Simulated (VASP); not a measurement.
# CaC2 (I4/mmm) in VASP: single point with r2SCAN

Aim: the single point of CaC2 with r2SCAN.

Everything below comes from runs of VASP 6.6.1. Logs are shortened: lines on timing, memory, paths and dates and some standing lists are left out, and cuts for length are marked.

### 1 The cell of the first run

It takes space group I4/mmm (No. 139, tetragonal). Conventional cell: a = 3.761 Å, b = 3.761 Å, c = 6.217 Å, α = 90.00°, β = 90.00°, γ = 90.00°. Ca (site symmetry 4/mmm) has 10 C at 2.50 to 2.73 Å within 3.3 Å. C (site symmetry 4mm) has 1 C at 1.22 Å within 1.6 Å.

### 2 Single point, r2SCAN (14.66 Å³/atom)

POSCAR reads:

```
CaC2
1.0
   -1.8804103478      1.8804103478      3.1086473291
    1.8804103478     -1.8804103478      3.1086473291
    1.8804103478      1.8804103478     -3.1086473291
Ca C
1 2
Direct
    0.0000000000      0.0000000000      0.0000000000
    0.5979128859      0.5979128859      0.0000000000
    0.4020871141      0.4020871141      0.0000000000
```

INCAR.step1 reads:

```
SYSTEM = CaC2
PREC = Accurate ; ENCUT = 520
ISMEAR = 0 ; SIGMA = 0.05
LREAL = .False. ; LASPH = .True.
NELM = 60 ; NBANDS = 16
GGA = PE ; ALGO = Normal
EDIFF = 1E-4 ; LWAVE = .True.
LCHARG = .False.
```

INCAR.step2 reads:

```
SYSTEM = CaC2
PREC = Accurate ; ENCUT = 520
EDIFF = 1E-7 ; ISMEAR = 0
SIGMA = 0.05 ; LREAL = .False.
LASPH = .True. ; NELM = 60
ALGO = Normal ; ISIF = 2
LWAVE = .False. ; LCHARG = .True.
METAGGA = R2SCAN ; LMIXTAU = .True.
LELF = .True. ; LVHAR = .True.
NBANDS = 16 ; ISTART = 1
```

KPOINTS reads:

```
Automatic mesh
0
Gamma
  12 12 12
  0 0 0
```

Potentials or basis: VASP PAW PBE potentials, release 64 (Ca_sv, C).

On the command line:

```
> cat potpaw_PBE.64/Ca_sv/POTCAR potpaw_PBE.64/C/POTCAR > POTCAR
> cp INCAR.step1 INCAR
> mpirun -np 1 vasp_std > vasp.out
> cp INCAR.step2 INCAR
> mpirun -np 1 vasp_std > vasp.out
```

OUTCAR:

```text
SYSTEM = CaC2
   PREC = Accurate
   ENCUT = 520
   EDIFF = 1E-7
   ISMEAR = 0
   LREAL = .False.
   LASPH = .True.
   NELM = 60
   ISIF = 2
   METAGGA = R2SCAN
   ISTART = 1

 ion  position               nearest neighbor table
   1  0.000  0.000  0.000-   2 2.50   3 2.50
   2  0.598  0.598  0.000-   3 1.22   1 2.50
   3  0.402  0.402  0.000-   2 1.22   1 2.50

  LATTYP: Found a body centered tetragonal cell.
 ALAT       =     3.7608206956
 C/A-ratio  =     1.6531749747

  Lattice vectors:

 A1 = (  -1.8804103478,   1.8804103478,   3.1086473291)
 A2 = (   1.8804103478,  -1.8804103478,   3.1086473291)
 A3 = (   1.8804103478,   1.8804103478,  -3.1086473291)

Analysis of symmetry for initial positions (statically):
=====================================================================
 Subroutine PRICEL returns:
 Original cell was already a primitive cell.

 Routine SETGRP: Setting up the symmetry group for a
 body centered tetragonal supercell.

 Subroutine GETGRP returns: Found 16 space group operations
 (whereof 16 operations were pure point group operations)
 out of a pool of 16 trial point group operations.

The static configuration has the point symmetry D_4h.

Analysis of symmetry for dynamics (positions and initial velocities):
=====================================================================
 Subroutine PRICEL returns:
 Original cell was already a primitive cell.

 Routine SETGRP: Setting up the symmetry group for a
 body centered tetragonal supercell.

 Subroutine GETGRP returns: Found 16 space group operations
 (whereof 16 operations were pure point group operations)
 out of a pool of 16 trial point group operations.

The dynamic configuration has the point symmetry D_4h.

 Subroutine INISYM returns: Found 16 space group operations
 (whereof 16 operations are pure point group operations),
 and found     1 'primitive' translations

----------------------------------------------------------------------------------------

                                     Primitive cell

  volume of cell :      43.9680

  direct lattice vectors                    reciprocal lattice vectors
    -1.880410348  1.880410348  3.108647329     0.000000000  0.265899409  0.160841661
     1.880410348 -1.880410348  3.108647329     0.265899409  0.000000000  0.160841661
     1.880410348  1.880410348 -3.108647329     0.265899409  0.265899409  0.000000000

  length of vectors
     4.090913635  4.090913635  4.090913635     0.310761220  0.310761220  0.376038550

  position of ions in fractional coordinates (direct lattice)
     0.000000000  0.000000000  0.000000000
     0.597912886  0.597912886  0.000000000
     0.402087114  0.402087114  0.000000000

  ion indices of the primitive-cell ions
   primitive index   ion index
                 1           1
                 2           2
                 3           3

----------------------------------------------------------------------------------------

 KPOINTS: Automatic mesh

Automatic generation of k-mesh.
 Grid dimensions read from file:
 generate k-points for:   12   12   12

 Generating k-lattice:

  Cartesian coordinates                     Fractional coordinates (reciprocal lattice)
     0.000000000  0.022158284  0.013403472     0.083333333 -0.000000000  0.000000000
     0.022158284  0.000000000  0.013403472    -0.000000000  0.083333333  0.000000000
     0.022158284  0.022158284  0.000000000     0.000000000  0.000000000  0.083333333

  Length of vectors
     0.025896768  0.025896768  0.031336546

  Shift w.r.t. Gamma in fractional coordinates (k-lattice)
     0.000000000  0.000000000  0.000000000

 Subroutine IBZKPT returns following result:
 ===========================================

 Found    163 irreducible k-points:

 Following reciprocal coordinates:
            Coordinates               Weight
  0.000000  0.000000  0.000000      1.000000
  0.083333 -0.000000  0.000000      8.000000
  0.166667  0.000000  0.000000      8.000000
  0.250000  0.000000  0.000000      8.000000
  0.333333 -0.000000  0.000000      8.000000
  0.416667  0.000000  0.000000      8.000000
[... 16 lines left out ...]
  0.500000  0.166667  0.000000     16.000000
 -0.416667  0.166667  0.000000     16.000000
 [... further k-points ...]
   k-points           NKPTS =    163   k-points in BZ     NKDIM =    163   number of bands    NBANDS=     16
   number of dos      NEDOS =    301   number of ions     NIONS =      3
   total plane-waves  NPLWV =  27000
   dimension x,y,z NGX =    30 NGY =   30 NGZ =   30
   dimension x,y,z NGXF=    60 NGYF=   60 NGZF=   60
   ions per type =               1   2
   NGX,Y,Z   is equivalent  to a cutoff of  12.19, 12.19, 12.19 a.u.
   NGXF,Y,Z  is equivalent  to a cutoff of  24.38, 24.38, 24.38 a.u.
 SYSTEM =  CaC2
   PREC   = accura    normal or accurate (medium, high low for compatibility)
   ISTART =      1    job   : 0-new  1-cont  2-samecut
   ICHARG =      0    charge: 1-file 2-atom 10-const
   ISPIN  =      1    spin polarized calculation?
   LNONCOLLINEAR =      F non collinear calculations
   LSORBIT =      F    spin-orbit coupling
   LASPH  =      T    aspherical Exc in radial PAW
   ENCUT  =  520.0 eV  38.22 Ry    6.18 a.u.   7.61  7.61  7.61*2*pi/ulx,y,z
   NELM   =     60;   NELMIN=  2; NELMDL=  0     # of ELM steps
   EDIFF  = 0.1E-06   stopping-criterion for ELM
   LREAL  =      F    real-space projection
   EDIFFG = 0.1E-05   stopping-criterion for IOM
   NSW    =      0    number of steps for IOM
   IBRION =     -1    ionic relax: 0-MD 1-quasi-New 2-CG
   NFREE  =      0    steps in history (QN), initial steepest desc. (CG)
   ISIF   =      2    stress and relaxation
   ISYM   =      2    0-nonsym 1-usesym 2-fastsym
   POTIM  = 0.5000    time-step for ionic-motion
   TEBEG  =    0.0;   TEEND  =   0.0 temperature during run
   PSTRESS=    0.0 pullay stress
   NELECT =      18.0000    total number of electrons
   NUPDOWN=      -1.0000    fix difference up-down
   EMIN   =  10.00;   EMAX   =-10.00  energy-range for DOS
   EFERMI =   0.00;   METHOD = LEGACY
   ISMEAR =     0;   SIGMA  =   0.05  broadening in eV -4-tet -1-fermi 0-gaus
   EFERMI_NEDOS =   21; number of points for ismear=-14 and -15
   IALGO  =     38    algorithm
   IMIX   =      4    mixing-type and parameters
     AMIX     =   0.40;   BMIX     =  1.00
     AMIX_MAG =   1.60;   BMIX_MAG =  1.00
  volume/ion in A,a.u.               =      14.66        98.90
  Fermi-wavevector in a.u.,A,eV,Ry     =   1.215589  2.297130 20.104739  1.477657
  Thomas-Fermi vector in A             =   2.350971
   LORBIT       =      0    0 simple, 1 ext, 2 COOP (PROOUT), +10 PAW based schemes
   METAGGA = R2SCAN    functional components
   LHFCALC =     F    Hartree Fock is set to
   AEXX    =    0.0000 exact exchange contribution
   IVDW    =     0    specifies the selected vdW correction
   LEPSILON=     F    determine dielectric tensor
   LRPA    =     F    only Hartree local field effects (RPA)
 non-spin polarized calculation
 Gauss-broadening in eV      SIGMA  =   0.05
  energy-cutoff  :      520.00
  volume of cell :       43.97
 maximum number of plane-waves:      1202
   NGX = 15   NGY = 15   NGZ = 15

 number of electron      17.9999998 magnetization

 Free energy of the ion-electron system (eV)
  ---------------------------------------------------
  ext. energy  EPLUGINS =         0.00000000
  ---------------------------------------------------
  free energy    TOTEN  =       -27.20200621 eV

  energy without entropy =      -27.20200621  energy(sigma->0) =      -27.20200621

 E-fermi :   1.9787     XC(G=0): -10.3168

 val. band max:        1.6903335329   @ k =  -0.4167  -0.4167   0.4167
 cond. band min:       3.1817273349   @ k =   0.5000   0.5000   0.0000
 fundamental gap:      1.4913938020
 Fermi energy:         1.9787478021

 k-point     1 :       0.0000    0.0000    0.0000
  band No.  band energies     occupation
      1     -38.4155      2.00000
      2     -18.5649      2.00000
      3     -18.5649      2.00000
      4     -18.4299      2.00000
      5     -12.2961      2.00000
      6      -1.2068      2.00000
[... 8 lines left out ...]
     15      12.3696      0.00000
     16      12.3696      0.00000

 k-point     2 :       0.0833   -0.0000    0.0000
  band No.  band energies     occupation
      1     -38.4144      2.00000
      2     -18.5808      2.00000
      3     -18.5645      2.00000
      4     -18.4344      2.00000
      5     -12.2582      2.00000
      6      -1.4374      2.00000
[... 8 lines left out ...]
     15      12.1501      0.00000
     16      12.2600      0.00000

 k-point     3 :       0.1667    0.0000    0.0000
  band No.  band energies     occupation
      1     -38.4115      2.00000
      2     -18.6249      2.00000
      3     -18.5634      2.00000
      4     -18.4451      2.00000
      5     -12.1542      2.00000
      6      -1.8400      2.00000
[... 8 lines left out ...]
     15      11.5947      0.00000
     16      11.9257      0.00000

 k-point     4 :       0.2500    0.0000    0.0000
  band No.  band energies     occupation
      1     -38.4075      2.00000
      2     -18.6857      2.00000
      3     -18.5618      2.00000
      4     -18.4573      2.00000
      5     -12.0112      2.00000
      6      -2.2435      2.00000
[... 8 lines left out ...]
     15      10.8923      0.00000
     16      11.3652      0.00000

 k-point     5 :       0.3333   -0.0000    0.0000
  band No.  band energies     occupation
      1     -38.4035      2.00000
      2     -18.7459      2.00000
      3     -18.5602      2.00000
      4     -18.4683      2.00000
      5     -11.8668      2.00000
      6      -2.5858      2.00000
[... 8 lines left out ...]
     15      10.3730      0.00000
     16      10.6231      0.00000

 k-point     6 :       0.4167    0.0000    0.0000
  band No.  band energies     occupation
      1     -38.4006      2.00000
      2     -18.7893      2.00000
      3     -18.5591      2.00000
      4     -18.4758      2.00000
      5     -11.7599      2.00000
      6      -2.8171      2.00000
[... 8 lines left out ...]
     15      10.5059      0.00000
     16      10.7918      0.00000

 k-point     7 :       0.5000    0.0000    0.0000
  band No.  band energies     occupation
      1     -38.3995      2.00000
      2     -18.8050      2.00000
      3     -18.5586      2.00000
      4     -18.4785      2.00000
      5     -11.7205      2.00000
      6      -2.8990      2.00000
[... 8 lines left out ...]
     15      10.6213      0.00000
     16      10.9794      0.00000

 k-point     8 :       0.0833    0.0833    0.0000
  band No.  band energies     occupation
      1     -38.4130      2.00000
      2     -18.5886      2.00000
      3     -18.5746      2.00000
      4     -18.4432      2.00000
      5     -12.2101      2.00000
      6      -1.7992      2.00000
[... 8 lines left out ...]
     15      11.7188      0.00000
     16      12.2064      0.00000

 k-point     9 :       0.1667    0.0833    0.0000
  band No.  band energies     occupation
      1     -38.4098      2.00000
      2     -18.6301      2.00000
      3     -18.5774      2.00000
      4     -18.4548      2.00000
      5     -12.1052      2.00000
      6      -2.1629      2.00000
[... 8 lines left out ...]
     15      11.0095      0.00000
     16      11.9257      0.00000
[... 172 lines left out ...]
 k-point    19 :       0.1667    0.1667    0.0000
  band No.  band energies     occupation
      1     -38.4067      2.00000
      2     -18.6459      2.00000
      3     -18.6022      2.00000
      4     -18.4653      2.00000
      5     -12.0183      2.00000
      6      -2.4345      2.00000
[... 8 lines left out ...]
     15      10.3147      0.00000
     16      11.8323      0.00000

 k-point    20 :       0.2500    0.1667    0.0000
  band No.  band energies     occupation
      1     -38.4030      2.00000
      2     -18.6886      2.00000
      3     -18.6088      2.00000
      4     -18.4748      2.00000
      5     -11.9170      2.00000
      6      -2.6291      2.00000
[... 8 lines left out ...]
     15      10.5232      0.00000
     16      11.5116      0.00000

 k-point    21 :       0.3333    0.1667    0.0000
  band No.  band energies     occupation
      1     -38.3996      2.00000
      2     -18.7359      2.00000
      3     -18.6051      2.00000
      4     -18.4819      2.00000
      5     -11.8285      2.00000
      6      -2.7284      2.00000
[... 8 lines left out ...]
     15      10.6244      0.00000
     16      11.0273      0.00000

 k-point    22 :       0.4167    0.1667    0.0000
  band No.  band energies     occupation
      1     -38.3975      2.00000
      2     -18.7686      2.00000
      3     -18.5992      2.00000
      4     -18.4846      2.00000
      5     -11.7765      2.00000
      6      -2.7178      2.00000
[... 8 lines left out ...]
     15      10.3251      0.00000
     16      10.7589      0.00000

 k-point    23 :       0.5000    0.1667    0.0000
  band No.  band energies     occupation
      1     -38.3973      2.00000
      2     -18.7775      2.00000
      3     -18.5946      2.00000
      4     -18.4815      2.00000
      5     -11.7746      2.00000
      6      -2.5904      2.00000
[... 8 lines left out ...]
     15      10.5436      0.00000
     16      10.9991      0.00000

 k-point    24 :      -0.4167    0.1667    0.0000
  band No.  band energies     occupation
      1     -38.3989      2.00000
      2     -18.7605      2.00000
      3     -18.5928      2.00000
      4     -18.4731      2.00000
      5     -11.8232      2.00000
      6      -2.3525      2.00000
[... 8 lines left out ...]
     15      10.9672      0.00000
     16      11.5093      0.00000

 [... further k-points ...]
[... 5 lines left out ...]
  --------------------------------------------------------------------------------------
  -------------------------------------------------------------------------------------
  Total        1.4054035      1.4054035      5.7462502      0.0000000      0.0000000      0.0000000
  in kB       51.2123717     51.2123717    209.3911891      0.0000000      0.0000000      0.0000000
  external PRESSURE =     103.9386442 kB  Pullay stress =       0.0000000 kB

 VOLUME and BASIS-vectors are now :
 -----------------------------------------------------------------------------
  energy-cutoff  :      520.00
  volume of cell :       43.97
      direct lattice vectors                 reciprocal lattice vectors
    -1.880410348  1.880410348  3.108647329     0.000000000  0.265899409  0.160841661
     1.880410348 -1.880410348  3.108647329     0.265899409  0.000000000  0.160841661
     1.880410348  1.880410348 -3.108647329     0.265899409  0.265899409  0.000000000

 POSITION                                       TOTAL-FORCE (eV/Angst)
 -----------------------------------------------------------------------------------
      0.00000      0.00000      0.00000        -0.000000     -0.000000      0.000000
      0.00000      0.00000      3.71740         0.000000      0.000000      2.820764
      0.00000      0.00000      2.49989        -0.000000     -0.000000     -2.820764
 -----------------------------------------------------------------------------------
    total drift:                                0.000000      0.000000     -0.000000

  FREE ENERGIE OF THE ION-ELECTRON SYSTEM (eV)
  ---------------------------------------------------
  free  energy   TOTEN  =       -27.2020062127 eV

  energy  without entropy=      -27.2020062127  energy(sigma->0) =      -27.20200621
```

Wall time 17 min (1 thread of AMD EPYC 7R43 (Zen 3), shared host); peak memory 0.24 GiB.

What came out:

```yaml
Free_energy: -27.2020 eV
Pressure: 10.4 GPa
Largest_force: 2.821 eV/Å
Band_gap_on_the_k_mesh: 1.49 eV (least direct gap 2.65 eV)
```

Forces in eV/Å, atoms in the order of the input:
```
Ca   0.000  0.000  0.000
C    0.000  0.000  2.821
C    0.000  0.000 -2.821
```

Stress tensor (GPa, compression positive):
```
 5.12  0.00  0.00
 0.00  5.12  0.00
 0.00  0.00 20.94
```

Caveat: the cell stands under pressure; the PAW data sets were made with another functional, which shifts forces and pressure a little. A k mesh can miss the band edges.
